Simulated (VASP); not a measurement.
# YIn3 (Pm-3m) in VASP: notebook

Runs on YIn3. Level: r2SCAN. Tasks: single point.

Everything below comes from runs of VASP 6.6.1. Logs are shortened: lines on timing, memory, paths and dates and some standing lists are left out, and cuts for length are marked.

## (1) The cell of the first run

Symmetry: Pm-3m, No. 221, cubic system. Conventional cell: a = 4.650 Å, b = 4.650 Å, c = 4.650 Å, α = 90.00°, β = 90.00°, γ = 90.00°. Y (site symmetry m-3m) has 12 In at 3.29 Å within 4.3 Å. In (site symmetry 4/mmm) has 4 Y at 3.29 Å and 8 In at 3.29 Å within 4.3 Å.

## (2) Single point, r2SCAN

File POSCAR:

```
YIn3
1.0
    4.6503907600      0.0000000000      0.0000000000
    0.0000000000      4.6503907600      0.0000000000
    0.0000000000      0.0000000000      4.6503907600
Y In
1 3
Direct
    0.0000000000      0.0000000000      0.0000000000
    0.0000000000      0.5000000000      0.5000000000
    0.5000000000      0.0000000000      0.5000000000
    0.5000000000      0.5000000000      0.0000000000
```

File INCAR.step1:

```
PREC     = Accurate       # precision mode
ENCUT    = 520            # plane-wave cutoff, eV
ISMEAR   = -1             # smearing method
SIGMA    = 0.1            # smearing width, eV
LREAL    = F              # projectors in reciprocal space
LASPH    = T              # aspherical terms in the spheres
NELM     = 80             # most SCF steps
NBANDS   = 33             # bands
GGA      = PE             # functional
ALGO     = Normal         # electronic algorithm
EDIFF    = 1E-4           # SCF threshold, eV
LWAVE    = T              # write WAVECAR
LCHARG   = F              # write CHGCAR
```

File INCAR.step2:

```
PREC     = Accurate       # precision mode
ENCUT    = 520            # plane-wave cutoff, eV
EDIFF    = 1E-6           # SCF threshold, eV
ISMEAR   = -1             # smearing method
SIGMA    = 0.1            # smearing width, eV
LREAL    = F              # projectors in reciprocal space
LASPH    = T              # aspherical terms in the spheres
NELM     = 80             # most SCF steps
ALGO     = Normal         # electronic algorithm
ISIF     = 2              # what is computed and relaxed
LWAVE    = F              # write WAVECAR
LCHARG   = F              # write CHGCAR
METAGGA  = R2SCAN         # meta-GGA
LMIXTAU  = T            
NBANDS   = 33             # bands
ISTART   = 1
```

File KPOINTS:

```
regular mesh
0
Gamma
  7 7 7
```

Potentials or basis: VASP PAW PBE potentials, release 64 (Y_sv, In_d).

Command:

```
$ cat potpaw_PBE.64/Y_sv/POTCAR potpaw_PBE.64/In_d/POTCAR > POTCAR
$ cp INCAR.step1 INCAR
$ mpirun -np 1 vasp_std > vasp.out
$ cp INCAR.step2 INCAR
$ mpirun -np 1 vasp_std > vasp.out
```

OUTCAR:

```text
PREC = Accurate
   ENCUT = 520
   EDIFF = 1E-6
   ISMEAR = -1
   LREAL = F
   LASPH = T
   NELM = 80
   ISIF = 2
   METAGGA = R2SCAN
   ISTART = 1

 ion  position               nearest neighbor table
   1  0.000  0.000  0.000-   2 3.29   3 3.29   4 3.29   2 3.29   3 3.29   2 3.29   4 3.29   2 3.29
                             3 3.29   4 3.29   3 3.29   4 3.29
   2  0.000  0.500  0.500-   1 3.29   3 3.29   4 3.29   1 3.29   4 3.29   1 3.29   3 3.29   1 3.29
                             3 3.29   4 3.29   4 3.29   3 3.29
   3  0.500  0.000  0.500-   1 3.29   2 3.29   4 3.29   1 3.29   4 3.29   2 3.29   4 3.29   4 3.29
                             1 3.29   2 3.29   1 3.29   2 3.29
   4  0.500  0.500  0.000-   1 3.29   2 3.29   3 3.29   2 3.29   3 3.29   1 3.29   3 3.29   3 3.29
                             1 3.29   2 3.29   2 3.29   1 3.29

  LATTYP: Found a simple cubic cell.
 ALAT       =     4.6503907600

  Lattice vectors:

 A1 = (   4.6503907600,   0.0000000000,   0.0000000000)
 A2 = (   0.0000000000,   4.6503907600,   0.0000000000)
 A3 = (   0.0000000000,   0.0000000000,   4.6503907600)

Analysis of symmetry for initial positions (statically):
=====================================================================
 Subroutine PRICEL returns:
 Original cell was already a primitive cell.

 Routine SETGRP: Setting up the symmetry group for a
 simple cubic supercell.

 Subroutine GETGRP returns: Found 48 space group operations
 (whereof 48 operations were pure point group operations)
 out of a pool of 48 trial point group operations.

The static configuration has the point symmetry O_h .

Analysis of symmetry for dynamics (positions and initial velocities):
=====================================================================
 Subroutine PRICEL returns:
 Original cell was already a primitive cell.

 Routine SETGRP: Setting up the symmetry group for a
 simple cubic supercell.

 Subroutine GETGRP returns: Found 48 space group operations
 (whereof 48 operations were pure point group operations)
 out of a pool of 48 trial point group operations.

The dynamic configuration has the point symmetry O_h .

 Subroutine INISYM returns: Found 48 space group operations
 (whereof 48 operations are pure point group operations),
 and found     1 'primitive' translations

----------------------------------------------------------------------------------------

                                     Primitive cell

  volume of cell :     100.5700

  direct lattice vectors                    reciprocal lattice vectors
     4.650390760  0.000000000  0.000000000     0.215035693  0.000000000  0.000000000
     0.000000000  4.650390760  0.000000000     0.000000000  0.215035693  0.000000000
     0.000000000  0.000000000  4.650390760     0.000000000  0.000000000  0.215035693

  length of vectors
     4.650390760  4.650390760  4.650390760     0.215035693  0.215035693  0.215035693

  position of ions in fractional coordinates (direct lattice)
     0.000000000  0.000000000  0.000000000
     0.000000000  0.500000000  0.500000000
     0.500000000  0.000000000  0.500000000
     0.500000000  0.500000000  0.000000000

  ion indices of the primitive-cell ions
   primitive index   ion index
                 1           1
                 2           2
                 3           3
                 4           4

----------------------------------------------------------------------------------------

 KPOINTS: regular mesh

Automatic generation of k-mesh.
 Grid dimensions read from file:
 generate k-points for:    7    7    7

 Generating k-lattice:

  Cartesian coordinates                     Fractional coordinates (reciprocal lattice)
     0.030719385  0.000000000  0.000000000     0.142857143  0.000000000  0.000000000
     0.000000000  0.030719385  0.000000000     0.000000000  0.142857143  0.000000000
     0.000000000  0.000000000  0.030719385     0.000000000  0.000000000  0.142857143

  Length of vectors
     0.030719385  0.030719385  0.030719385

  Shift w.r.t. Gamma in fractional coordinates (k-lattice)
     0.000000000  0.000000000  0.000000000

 Subroutine IBZKPT returns following result:
 ===========================================

 Found     20 irreducible k-points:

 Following reciprocal coordinates:
            Coordinates               Weight
  0.000000  0.000000  0.000000      1.000000
  0.142857  0.000000  0.000000      6.000000
  0.285714  0.000000  0.000000      6.000000
  0.428571  0.000000  0.000000      6.000000
  0.142857  0.142857  0.000000     12.000000
  0.285714  0.142857  0.000000     24.000000
[... 12 lines left out ...]
  0.428571  0.428571  0.285714     24.000000
  0.428571  0.428571  0.428571      8.000000
   k-points           NKPTS =     20   k-points in BZ     NKDIM =     20   number of bands    NBANDS=     33
   number of dos      NEDOS =    301   number of ions     NIONS =      4
   total plane-waves  NPLWV =  46656
   dimension x,y,z NGX =    36 NGY =   36 NGZ =   36
   dimension x,y,z NGXF=    72 NGYF=   72 NGZF=   72
   ions per type =               1   3
   NGX,Y,Z   is equivalent  to a cutoff of  12.87, 12.87, 12.87 a.u.
   NGXF,Y,Z  is equivalent  to a cutoff of  25.74, 25.74, 25.74 a.u.
 SYSTEM =  unknown system
   PREC   = accura    normal or accurate (medium, high low for compatibility)
   ISTART =      1    job   : 0-new  1-cont  2-samecut
   ICHARG =      0    charge: 1-file 2-atom 10-const
   ISPIN  =      1    spin polarized calculation?
   LNONCOLLINEAR =      F non collinear calculations
   LSORBIT =      F    spin-orbit coupling
   LASPH  =      T    aspherical Exc in radial PAW
   ENCUT  =  520.0 eV  38.22 Ry    6.18 a.u.   8.65  8.65  8.65*2*pi/ulx,y,z
   NELM   =     80;   NELMIN=  2; NELMDL=  0     # of ELM steps
   EDIFF  = 0.1E-05   stopping-criterion for ELM
   LREAL  =      F    real-space projection
   EDIFFG = 0.1E-04   stopping-criterion for IOM
   NSW    =      0    number of steps for IOM
   IBRION =     -1    ionic relax: 0-MD 1-quasi-New 2-CG
   NFREE  =      0    steps in history (QN), initial steepest desc. (CG)
   ISIF   =      2    stress and relaxation
   ISYM   =      2    0-nonsym 1-usesym 2-fastsym
   POTIM  = 0.5000    time-step for ionic-motion
   TEBEG  =    0.0;   TEEND  =   0.0 temperature during run
   PSTRESS=    0.0 pullay stress
   NELECT =      50.0000    total number of electrons
   NUPDOWN=      -1.0000    fix difference up-down
   EMIN   =  10.00;   EMAX   =-10.00  energy-range for DOS
   EFERMI =   0.00;   METHOD = LEGACY
   ISMEAR =    -1;   SIGMA  =   0.10  broadening in eV -4-tet -1-fermi 0-gaus
   EFERMI_NEDOS =   21; number of points for ismear=-14 and -15
   IALGO  =     38    algorithm
   IMIX   =      4    mixing-type and parameters
     AMIX     =   0.40;   BMIX     =  1.00
     AMIX_MAG =   1.60;   BMIX_MAG =  1.00
  volume/ion in A,a.u.               =      25.14       169.67
  Fermi-wavevector in a.u.,A,eV,Ry     =   1.296907  2.450798 22.884549  1.681967
  Thomas-Fermi vector in A             =   2.428333
   LORBIT       =      0    0 simple, 1 ext, 2 COOP (PROOUT), +10 PAW based schemes
   METAGGA = R2SCAN    functional components
   LHFCALC =     F    Hartree Fock is set to
   AEXX    =    0.0000 exact exchange contribution
   IVDW    =     0    specifies the selected vdW correction
   LEPSILON=     F    determine dielectric tensor
   LRPA    =     F    only Hartree local field effects (RPA)
 non-spin polarized calculation
  energy-cutoff  :      520.00
  volume of cell :      100.57
 maximum number of plane-waves:      2726
 NGX is ok and might be reduce to    36
   NGX = 17   NGY = 17   NGZ = 17

 number of electron      49.9999957 magnetization

 Free energy of the ion-electron system (eV)
  ---------------------------------------------------
  ext. energy  EPLUGINS =         0.00000000
  ---------------------------------------------------
  free energy    TOTEN  =       -90.16785631 eV

  energy without entropy =      -90.10445404  energy(sigma->0) =      -90.13615517

 E-fermi :   7.1431     XC(G=0): -11.3187

 val. band max:        7.1007779976   @ k =   0.1429   0.1429   0.0000
 cond. band min:       7.2131723366   @ k =   0.4286   0.2857   0.0000
 fundamental gap:      0.1123943390
 Fermi energy:         7.1430555067

 k-point     1 :       0.0000    0.0000    0.0000
  band No.  band energies     occupation
      1     -37.3159      2.00000
      2     -16.6717      2.00000
      3     -16.6717      2.00000
      4     -16.6717      2.00000
      5      -8.1705      2.00000
      6      -8.1705      2.00000
[... 25 lines left out ...]
     32      11.1914      0.00000
     33      11.1914      0.00000

 k-point     2 :       0.1429    0.0000    0.0000
  band No.  band energies     occupation
      1     -37.3158      2.00000
      2     -16.6784      2.00000
      3     -16.6720      2.00000
      4     -16.6720      2.00000
      5      -8.1645      2.00000
      6      -8.1443      2.00000
[... 25 lines left out ...]
     32      11.7764      0.00000
     33      11.7764      0.00000

 k-point     3 :       0.2857    0.0000    0.0000
  band No.  band energies     occupation
      1     -37.3154      2.00000
      2     -16.6936      2.00000
      3     -16.6729      2.00000
      4     -16.6729      2.00000
      5      -8.1500      2.00000
      6      -8.0906      2.00000
[... 25 lines left out ...]
     32      12.0221      0.00000
     33      12.0221      0.00000

 k-point     4 :       0.4286    0.0000    0.0000
  band No.  band energies     occupation
      1     -37.3151      2.00000
      2     -16.7057      2.00000
      3     -16.6735      2.00000
      4     -16.6735      2.00000
      5      -8.1374      2.00000
      6      -8.0335      2.00000
[... 529 lines left out ...]
     32      12.3698      0.00000
     33      12.9281      0.00000

 k-point    19 :       0.4286    0.4286    0.2857
  band No.  band energies     occupation
      1     -37.3140      2.00000
      2     -16.6961      2.00000
      3     -16.6952      2.00000
      4     -16.6866      2.00000
      5      -8.0480      2.00000
      6      -8.0120      2.00000
[... 25 lines left out ...]
     32      11.7134      0.00000
     33      13.6798      0.00000

 k-point    20 :       0.4286    0.4286    0.4286
  band No.  band energies     occupation
      1     -37.3138      2.00000
      2     -16.6941      2.00000
      3     -16.6929      2.00000
      4     -16.6929      2.00000
      5      -8.0534      2.00000
      6      -8.0380      2.00000
[... 25 lines left out ...]
     32      11.6642      0.00000
     33      15.4796      0.00000

------------------------ aborting loop because EDIFF is reached ----------------------------------------

  FORCE on cell =-STRESS in cart. coord.  units (eV):
  Direction    XX          YY          ZZ          XY          YZ          ZX
  --------------------------------------------------------------------------------------
  -------------------------------------------------------------------------------------
  Total       -0.7171754     -0.7171754     -0.7171754      0.0000000      0.0000000      0.0000000
  in kB      -11.4253006    -11.4253006    -11.4253006      0.0000000      0.0000000      0.0000000
  external PRESSURE =     -11.4253006 kB  Pullay stress =       0.0000000 kB

 VOLUME and BASIS-vectors are now :
 -----------------------------------------------------------------------------
  energy-cutoff  :      520.00
  volume of cell :      100.57
      direct lattice vectors                 reciprocal lattice vectors
     4.650390760  0.000000000  0.000000000     0.215035693  0.000000000  0.000000000
     0.000000000  4.650390760  0.000000000     0.000000000  0.215035693  0.000000000
     0.000000000  0.000000000  4.650390760     0.000000000  0.000000000  0.215035693

 POSITION                                       TOTAL-FORCE (eV/Angst)
 -----------------------------------------------------------------------------------
      0.00000      0.00000      0.00000         0.000000      0.000000      0.000000
      0.00000      2.32520      2.32520         0.000000      0.000000      0.000000
      2.32520      0.00000      2.32520         0.000000      0.000000      0.000000
      2.32520      2.32520      0.00000         0.000000      0.000000      0.000000
 -----------------------------------------------------------------------------------
    total drift:                                0.000000      0.000000      0.000000

  FREE ENERGIE OF THE ION-ELECTRON SYSTEM (eV)
  ---------------------------------------------------
  free  energy   TOTEN  =       -90.1678563124 eV

  energy  without entropy=      -90.1044540374  energy(sigma->0) =      -90.13615517
```

Run time: 3.4 min. Hardware: 1 thread of Intel Xeon Platinum 8488C (Sapphire Rapids), shared host; peak memory 0.25 GiB.

What came out:

```
Free energy            : -90.1679 eV
Pressure               : -1.1 GPa
Band gap on the k mesh : zero (bands 25 and 26 overlap by 2.72 eV)
```

Caveat: the PAW data sets were made with another functional, which shifts forces and pressure a little; spin-orbit coupling is left out, which moves the levels of the heavy elements.

## (3) Single point, r2SCAN

This run uses another cell than the first one, of 25.64 Å³/atom.

File POSCAR:

```
YIn3
1.0
    4.6805889500      0.0000000000      0.0000000000
    0.0000000000      4.6805889500      0.0000000000
    0.0000000000      0.0000000000      4.6805889500
Y In
1 3
Direct
    0.0000000000      0.0000000000      0.0000000000
    0.0000000000      0.5000000000      0.5000000000
    0.5000000000      0.0000000000      0.5000000000
    0.5000000000      0.5000000000      0.0000000000
```

File INCAR.step1:

```
PREC = Accurate
ENCUT = 520
ISMEAR = -1
SIGMA = 0.1
LREAL = False
LASPH = True
NELM = 100
NBANDS = 33
GGA = PE
ALGO = Normal
EDIFF = 1E-4
LWAVE = True
LCHARG = False
```

File INCAR.step2:

```
PREC = Accurate
ENCUT = 520
EDIFF = 1E-6
ISMEAR = -1
SIGMA = 0.1
LREAL = False
LASPH = True
NELM = 100
ALGO = Normal
ISIF = 2
LWAVE = False
LCHARG = True
METAGGA = R2SCAN
LMIXTAU = True
LELF = True
LVHAR = True
NBANDS = 33
ISTART = 1
```

File KPOINTS:

```
Automatic mesh
0
Gamma
  7 7 7
```

Potentials or basis: VASP PAW PBE potentials, release 64 (Y_sv, In_d).

Command:

```
$ cat potpaw_PBE.64/Y_sv/POTCAR potpaw_PBE.64/In_d/POTCAR > POTCAR
$ cp INCAR.step1 INCAR
$ mpirun -np 1 vasp_std > vasp.out
$ cp INCAR.step2 INCAR
$ mpirun -np 1 vasp_std > vasp.out
```

OUTCAR:

```text
PREC = Accurate
   ENCUT = 520
   EDIFF = 1E-6
   ISMEAR = -1
   LREAL = False
   LASPH = True
   NELM = 100
   ISIF = 2
   METAGGA = R2SCAN
   ISTART = 1

 ion  position               nearest neighbor table
   1  0.000  0.000  0.000-   2 3.31   3 3.31   4 3.31   2 3.31   3 3.31   2 3.31   4 3.31   2 3.31
                             3 3.31   4 3.31   3 3.31   4 3.31
   2  0.000  0.500  0.500-   1 3.31   3 3.31   4 3.31   1 3.31   4 3.31   1 3.31   3 3.31   1 3.31
                             3 3.31   4 3.31   4 3.31   3 3.31
   3  0.500  0.000  0.500-   1 3.31   2 3.31   4 3.31   1 3.31   4 3.31   2 3.31   4 3.31   4 3.31
                             1 3.31   2 3.31   1 3.31   2 3.31
   4  0.500  0.500  0.000-   1 3.31   2 3.31   3 3.31   2 3.31   3 3.31   1 3.31   3 3.31   3 3.31
                             1 3.31   2 3.31   2 3.31   1 3.31

  LATTYP: Found a simple cubic cell.
 ALAT       =     4.6805889500

  Lattice vectors:

 A1 = (   4.6805889500,   0.0000000000,   0.0000000000)
 A2 = (   0.0000000000,   4.6805889500,   0.0000000000)
 A3 = (   0.0000000000,   0.0000000000,   4.6805889500)

Analysis of symmetry for initial positions (statically):
=====================================================================
[... 174 lines left out ...]
 cond. band min:       7.0246901317   @ k =   0.4286   0.2857   0.0000
 fundamental gap:      0.1192965966
 Fermi energy:         6.9423568978

 k-point     1 :       0.0000    0.0000    0.0000
  band No.  band energies     occupation
      1     -37.5859      2.00000
      2     -16.9316      2.00000
      3     -16.9316      2.00000
      4     -16.9316      2.00000
      5      -8.3316      2.00000
      6      -8.3316      2.00000
[... 709 lines left out ...]
     32      11.3636      0.00000
     33      15.1506      0.00000

------------------------ aborting loop because EDIFF is reached ----------------------------------------

  FORCE on cell =-STRESS in cart. coord.  units (eV):
  Direction    XX          YY          ZZ          XY          YZ          ZX
  --------------------------------------------------------------------------------------
  -------------------------------------------------------------------------------------
  Total       -1.3864996     -1.3864996     -1.3864996      0.0000000      0.0000000      0.0000000
  in kB      -21.6635103    -21.6635103    -21.6635103      0.0000000      0.0000000      0.0000000
  external PRESSURE =     -21.6635103 kB  Pullay stress =       0.0000000 kB

 VOLUME and BASIS-vectors are now :
 -----------------------------------------------------------------------------
  energy-cutoff  :      520.00
  volume of cell :      102.54
      direct lattice vectors                 reciprocal lattice vectors
     4.680588950  0.000000000  0.000000000     0.213648327  0.000000000  0.000000000
     0.000000000  4.680588950  0.000000000     0.000000000  0.213648327  0.000000000
     0.000000000  0.000000000  4.680588950     0.000000000  0.000000000  0.213648327

 POSITION                                       TOTAL-FORCE (eV/Angst)
 -----------------------------------------------------------------------------------
      0.00000      0.00000      0.00000         0.000000      0.000000      0.000000
      0.00000      2.34029      2.34029         0.000000      0.000000      0.000000
      2.34029      0.00000      2.34029         0.000000      0.000000      0.000000
      2.34029      2.34029      0.00000         0.000000      0.000000      0.000000
 -----------------------------------------------------------------------------------
    total drift:                                0.000000      0.000000      0.000000

  FREE ENERGIE OF THE ION-ELECTRON SYSTEM (eV)
  ---------------------------------------------------
  free  energy   TOTEN  =       -90.1486808817 eV

  energy  without entropy=      -90.0866514501  energy(sigma->0) =      -90.11766617
```

OUTCAR.step1:

```text
PREC = Accurate
   ENCUT = 520
   ISMEAR = -1
   LREAL = False
   LASPH = True
   NELM = 100
[... 944 lines left out ...]
      0.00000      2.34029      2.34029         0.000000      0.000000      0.000000
      2.34029      0.00000      2.34029         0.000000      0.000000      0.000000
      2.34029      2.34029      0.00000         0.000000      0.000000      0.000000
 -----------------------------------------------------------------------------------
    total drift:                                0.000000      0.000000      0.000000

  FREE ENERGIE OF THE ION-ELECTRON SYSTEM (eV)
  ---------------------------------------------------
  free  energy   TOTEN  =       -15.8623534843 eV

  energy  without entropy=      -15.7983687223  energy(sigma->0) =      -15.83036110
```

Wall time 3.4 min (1 thread of Intel Xeon Platinum 8488C (Sapphire Rapids), shared host); peak memory 0.25 GiB.

What came out:

```yaml
Free_energy: -90.1487 eV
Pressure: -2.2 GPa
Band_gap_on_the_k_mesh: zero (bands 25 and 26 overlap by 2.67 eV)
```

Caveat: the PAW data sets were made with another functional, which shifts forces and pressure a little; spin-orbit coupling is left out, which moves the levels of the heavy elements.

(Continued in part 2 of 2.)
